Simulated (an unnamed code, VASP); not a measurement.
# Cross-check of TaS2 between VASP and the unnamed code

Wanted: the spread between two codes on one cell, functional and k mesh. Of the first pair: The structure shown is the start of the unnamed-code relaxation below; VASP solves that cell, so the two are compared at the walk's first step.

Method: plane waves, with VASP 6.6.1 beside it; PBE, in the unnamed code.

### 1. The structure

The cell holds 3 atoms: 1 Ta and 2 S. Its edges and angles: a = 3.322 Å, b = 3.322 Å, c = 29.973 Å, α = 90.0°, β = 90.0°, γ = 120.0°. Vacuum lies along c. The height across the vacuum is the one that the program set for its solve, not the one typed.

### 2. The unnamed code: relaxation, PBE

The unnamed code runs on its default PAW (the set named soft_2) files.

The two programs are compared at the cell with which this relaxation starts, whose forces are those of its first step.

input.yaml reads:

```yaml
crystal:
  lattice:
    - [3.32218066, 0.0, 0.0]
    - [-1.66109033, 2.87709285, 0.0]
    - [0.0, 0.0, 18.96166474]
  atoms:
    - { symbol: Ta, position: [0.0, 0.0, 0.5] }
    - { symbol: S, position: [0.33333333, 0.66666667, 0.58138777] }
    - { symbol: S, position: [0.33333333, 0.66666667, 0.41861223] }
  periodic: [true, true, false]
kpoints:
  mp_grid: { grid: [9, 9, 1] }
scf:
  occupations: { method: fermi_dirac, width: 0.05 }
hamiltonian:
  xc: pbe
  pseudopotentials: { kind: paw }
output:
  forces: true
  stress: true
relax:
  f_tol: 0.02
  max_steps: 50
  cell: {}
```

Launch:

```sh
dft run input.yaml --threads 4 --pin off --max-ram 8192MiB --backend cpu --events-out ev --progress --plain --runs-dir out
```

Numbers of over 12 decimals in the logs are rounded to 6 here.

What it wrote:

```text
Warning: crystal.periodic: the lattice vector that does not repeat stood 0.000° off the slab's normal, 18.962 Å along it as the deck builds it. The run solves the slab on a vector along the normal, 29.973 Å long, with every atom where it was (on the deck's vector they left 15.88 Å outside them, and the widest stretch free of ions among them is 1.54 Å). A fractional position that the run reports is one of the run's ce [...]
crystal.periodic: the lattice vector that does not repeat stood 0.000° off the slab's normal, 18.962 Å along it as the deck builds it. The run solves the slab on a vector along the normal, 29.973 Å long, with every atom where it was (on the deck's vector they left 15.88 Å outside them, and the widest stretch free of ions among them is 1.54 Å). A fractional position that the run reports is one of the run's cell, which [...]
Engine: dft, x86_64-unknown-linux-gnu
Pseudopotentials: kind: paw
Pseudopotential: Ta, paw, valence charge 13, recommended cutoff 420 eV (normal), Ta.paw
Pseudopotential: S, paw, valence charge 6, recommended cutoff 420 eV (normal), S.paw
Functional definition: PBE
  parameter kappa = 0.804
  parameter beta = 0.066725
  exchange = pbe_x(kappa = kappa, mu = beta*pi^2/3)
  correlation = pbe_c(beta = beta)
Crystal: 3 atoms, lattice volume = 286.489 Å³
Basis set: ecut = 420 eV, 5693 PW (Γ), exchange–correlation on 48×48×432 points (8 copies of the dense FFT grid, shifted against one another)
Bands: 17, of which v1, the nominal top of the filled ones, is band 13 counted from 1 (12 counted from 0)
Symmetry: 12 space group operations
Space group: P-6m2 (ITA 187), of the structure as read, at distance tolerance 6.6e-5 Å
k-points: 12 of 81 (time reversal used)
Non-local potential: Ta, projectors of the file, l = 0: 3, l = 1: 2, l = 2: 2, l = 3: 1
Non-local potential: S, projectors of the file, l = 0: 2, l = 1: 2, l = 2: 2
PAW form: soft (Blöchl's): semilocal exchange-correlation on the pseudo side does not see the compensation charge
PAW one-centre angular grid: Ta, 590 points (default); XC on 64 Gauss nodes
PAW one-centre angular grid: S, 110 points (default); XC on 64 Gauss nodes
Initial density: superposition of atomic densities (neutral atoms: chi_scale 0, normalization atom), corrected by the library's trained network
Initial wavefunctions: pseudopotential atomic-orbital guess
Functional: x = pbe(κ = 0.804, μ = 0.219515), c = pbe(β = 0.066725)
SCF iter   1: F=—  HF=-11739.548101 eV  |F-HF|=—  |Δ(HF+E_count)|=         —  Δρ=1.58e-3  dr2=5.57e-3  ethr=1.77e-3  ⟨swp⟩=13.7  Hψ=1953  notcnv=0
preconditioner: auto → LDOS  [metal: Δε(μ)=0.070 eV  Ē_g=8.792 eV  σ=0.050 eV  W_gap=0.32  n_scr=16 (ndim 8)  ℏωp=9.0 eV  f_vac=0.767  D(μ)=2.43/eV (n_scr^D=10)  β→1.0]
SCF iter   2: F=—  HF=-11739.554647 eV  |F-HF|=—  |Δ(HF+E_count)|=   6.55e-3  Δρ=3.90e-4  dr2=8.37e-4  ethr=2.23e-5  ⟨swp⟩=3.3  Hψ=665  notcnv=0
[...]
relax step   1: F+E_penalty+E_count = -11739.55456038 eV  Δ(F+E_penalty+E_count) = +0.000e0 eV  max|allowed force component| = 4.534e-1 eV/Å  Δτ_max = 0.0000 Å  P = +1.723 N/m  Ω = 286.489 Å³  fix = [c, alpha, beta]  reactions: c +0.000 N/m  (7 SCF iters, dr2 threshold 1.00e-7 eV, accepted)
[...]
relax step   2: F+E_penalty+E_count = -11739.56278047 eV  Δ(F+E_penalty+E_count) = -8.220e-3 eV  max|allowed force component| = 3.105e-1 eV/Å  Δτ_max = 0.0390 Å  P = -0.137 N/m  Ω = 288.513 Å³  energy of the carried Pulay correction = -6.348e-5 eV  fix = [c, alpha, beta]  reactions: c -0.000 N/m  (6 SCF iters, dr2 threshold 3.00e-7 eV, accepted)
[...]
relax step   3: F+E_penalty+E_count = -11739.56869924 eV  Δ(F+E_penalty+E_count) = -5.919e-3 eV  max|allowed force component| = 5.068e-4 eV/Å  Δτ_max = 0.0211 Å  P = -0.172 N/m  Ω = 290.458 Å³  energy of the carried Pulay correction = -1.241e-4 eV  fix = [c, alpha, beta]  reactions: c -0.000 N/m  (5 SCF iters, dr2 threshold 3.00e-7 eV, accepted)
[...]
relax step   4: F+E_penalty+E_count = -11739.56882868 eV  Δ(F+E_penalty+E_count) = -1.294e-4 eV  max|allowed force component| = 7.079e-5 eV/Å  Δτ_max = 0.0010 Å  P = -0.003 N/m  Ω = 289.848 Å³  energy of the carried Pulay correction = -1.051e-4 eV  fix = [c, alpha, beta]  reactions: c -0.000 N/m  (5 SCF iters, dr2 threshold 4.31e-8 eV, accepted)
[...]
relax step   5: F+E_penalty+E_count = -11739.56893692 eV  Δ(F+E_penalty+E_count) = -1.082e-4 eV  max|allowed force component| = 9.453e-5 eV/Å  Δτ_max = 0.0000 Å  P = -0.002 N/m  Ω = 289.848 Å³  fix = [c, alpha, beta]  reactions: c -0.000 N/m  stress off target by 1.83e-3 N/m on what of the cell is left free  SCF on the basis re-selected at this cell (its energy is not comparable with the rows above)  (5 SCF iters)
basis re-selected at this cell: Δ(F+E_penalty+E_count) = -1.082e-4 eV, ΔP = +0.001 N/m vs the last step (what re-selecting the basis moved, of the pressure what is left beyond the Pulay correction that the steps carried, after the strain that the cell walked since its last selection, with what the two solves' SCF thresholds leave and, on support functions, any second-order correction that the steps lacked; it is no m [...]
SCF converged after 5 iterations
Free energy (F): -11739.568937 eV
Harris-Foulkes:  -11739.568937 eV  (|F-HF|=4.42e-9)
Internal energy: -11739.549185 eV  (E = F + TS)
E sigma→0 (E₀):  -11739.559061 eV
Entropy (-TS):   -0.019752 eV (-6.584 meV/atom)
Fermi energy:    -5.939973 eV
--- Per-component energies (eV) ---
  E_band       = -578.607085
  E_kinetic    = 579.256609
  E_local      = -36686.251711  (includes V_loc(G=0)·N_el)
  E_nonlocal   = 70.974384
  E_hartree    = 17979.682519
  E_xc         = -412.792041
  E_vxc        = -379.027958  (∫ρ·V_xc dr)
  E_paw        = -9597.143400  (= ΣΔE_a)
  E_vpaw       = -122.923337  (= ΣTr[D̂ρ^β])
  E_aug_tail   = 0.000156  (compensation charges beyond the density's cutoff)
  E_ewald      = 16326.724299
  E_smearing   = -0.019752  (= −TS)
  E_closure    = -0.000000  (closes the sum)
  Σ components = -11739.568937   (vs F -11739.568937, Δ=0.00e0)
--- Forces (eV/Å), atoms counted from 1 ---
  atom   1  Ta     0.00000000     0.00000000     0.00000000
  atom   2  S      0.00000000     0.00000000    -0.00009453
  atom   3  S     -0.00000000     0.00000000     0.00009453
  max |Σ_I F_I| component: 1.06e-16 eV/Å
--- 2D stress c σ (N/m, compression-positive) ---
       -0.001834      -0.000000      -0.000000
       -0.000000      -0.001834      -0.000000
       -0.000000      -0.000000      -0.000000
  P = ½ c Tr σ = -0.0018 N/m
--- Relaxed structure (4 steps of the walk, 4 accepted, 1 SCFs on fresh bases) ---
  F+E_penalty+E_count = -11739.56893692 eV   max|allowed force component| = 9.453e-5 eV/Å   (the final SCF, on the basis selected at the relaxed cell)
  cell:  # Å, volume = 289.8483 Å³
    - [3.341604, 1.0782164809691665e-18, 0]
    - [-1.670802, 2.893914, 0]
    - [0, 0, 29.972990]
  atoms:
    - { symbol: Ta, position: [3.7007434429898756e-17, 3.289549685743081e-17, 0.316313] }
    - { symbol: S, position: [0.333333, 0.666667, 0.368431] }
    - { symbol: S, position: [0.333333, 0.666667, 0.264195] }
```

Run time: 4.1 s. Hardware: 4 threads of Intel Xeon 6975P-C (Granite Rapids), shared host; peak memory 0.58 GiB.

Reading the cycles: dr2 is the Hartree energy of the density residual (eV), the measure of convergence; HF is the Harris–Foulkes estimate of the energy, which meets the free energy F at convergence.

### 3. VASP: single point, PBE, start cell, pair 1

The same cell, functional, mesh and smearing now go to VASP, with its own data sets.

Lines of VASP's logs that name or quote its potential files are left out.

INCAR reads:

```
SYSTEM = TaS2
PREC = Accurate
ENCUT = 400
EDIFF = 1E-06
NELM = 120
ISMEAR = -1
SIGMA = 0.05
LREAL = .FALSE.
ALGO = Normal
GGA = PE
NBANDS = 17
LASPH = .TRUE.
LORBIT = 11
LWAVE = .FALSE.
LCHARG = .FALSE.
ISIF = 2
LDIPOL = .TRUE.
IDIPOL = 3
DIPOL = 0.5 0.5 0.316
LVHAR = .TRUE.
GGA_COMPAT = .FALSE.
NELMDL = -8
```

POSCAR reads:

```
TaS2
1.0
    3.3221810000      0.0000000000      0.0000000000
   -1.6610900000      2.8770930000      0.0000000000
    0.0000000000      0.0000000000     29.9729900000
Ta S
1 2
Direct
    0.0000000000      0.0000000000      0.3163125200
    0.3333332330      0.6666666667      0.3678004764
    0.3333332330      0.6666666667      0.2648245971
```

KPOINTS reads:

```
Automatic mesh
0
Gamma
9 9 1
0 0 0
```

The projector-augmented-wave data sets are Ta_pv and S (PBE family, release 64).

Launch:

```sh
mpirun -np 1 vasp_std
```

What it wrote:

```text
[banner, memory and clock lines left out]
running    1 mpi-ranks, on    1 nodes
 distrk:  each k-point on    1 cores,    1 groups
 distr:  one band on    1 cores,    1 groups

 POSCAR found type information on POSCAR TaS
 POSCAR found :  2 types and       3 ions
 LDA part: xc-table for (Slater+PW92), standard interpolation
 POSCAR, INCAR and KPOINTS ok, starting setup
 FFT: planning ... GRIDC
 FFT: planning ... GRID_SOFT
 FFT: planning ... GRID
 WAVECAR not read
 entering main loop
       N       E                     dE             d eps       ncg     rms          rms(c)
DAV:   1     0.124701916630E+03    0.12470E+03   -0.89155E+03   520   0.777E+02
DAV:   2    -0.982156106011E+01   -0.13452E+03   -0.13071E+03   551   0.182E+02
DAV:   3    -0.245462866433E+02   -0.14725E+02   -0.14661E+02   559   0.607E+01
DAV:   4    -0.247794724232E+02   -0.23319E+00   -0.22499E+00   631   0.904E+00
DAV:   5    -0.247838849455E+02   -0.44125E-02   -0.44080E-02   567   0.118E+00
DAV:   6    -0.247840718680E+02   -0.18692E-03   -0.18688E-03   598   0.239E-01
DAV:   7    -0.247840808236E+02   -0.89556E-05   -0.89552E-05   573   0.491E-02
DAV:   8    -0.247840813082E+02   -0.48463E-06   -0.48463E-06   528   0.115E-02    0.197E+01
DAV:   9    -0.233416346355E+02    0.14424E+01   -0.64440E+00   472   0.155E+01    0.102E+01
DAV:  10    -0.232339858570E+02    0.10765E+00   -0.98168E-01   501   0.565E+00    0.299E+00
DAV:  11    -0.232175163128E+02    0.16470E-01   -0.16934E-01   501   0.255E+00    0.107E+00
DAV:  12    -0.232146632694E+02    0.28530E-02   -0.86608E-03   607   0.634E-01    0.514E-01
DAV:  13    -0.232129968821E+02    0.16664E-02   -0.82452E-03   517   0.555E-01    0.996E-02
DAV:  14    -0.232127872802E+02    0.20960E-03   -0.88091E-04   557   0.186E-01    0.599E-02
[...]
DAV:  18    -0.232129970362E+02   -0.14606E-03   -0.42540E-05   507   0.273E-02    0.117E-02
DAV:  19    -0.232130503755E+02   -0.53339E-04   -0.43007E-06   537   0.995E-03    0.701E-03
DAV:  20    -0.232131115425E+02   -0.61167E-04   -0.43124E-06   538   0.941E-03    0.420E-03
DAV:  21    -0.232131233179E+02   -0.11775E-04   -0.54698E-07   452   0.288E-03    0.406E-03
DAV:  22    -0.232131394760E+02   -0.16158E-04   -0.10225E-06   374   0.402E-03    0.250E-03
DAV:  23    -0.232131411397E+02   -0.16637E-05   -0.67680E-08   356   0.153E-03    0.159E-03
DAV:  24    -0.232131453979E+02   -0.42582E-05   -0.17885E-07   403   0.142E-03    0.458E-04
DAV:  25    -0.232131461641E+02   -0.76625E-06   -0.12548E-08   266   0.487E-04
   1 F= -.23213146E+02 E0= -.23203471E+02  d E =-.193498E-01
```

(Continued in part 2 of 2.)

[Lines on the potential files, build, host, timing and source positions are cut from VASP's logs without a mark.]

[Logs are printed without paths, hosts, clocks, repeated set-up lines and the standing remarks that a program may print on its own settings, such as how far it seeks lower states.]

[Hosts, paths, dates, database ids (printed as entryN), source tags and the programs' standing remarks are cut or masked in the printed files.]

[VASP runs that did not converge can be left out without a line of their own.]
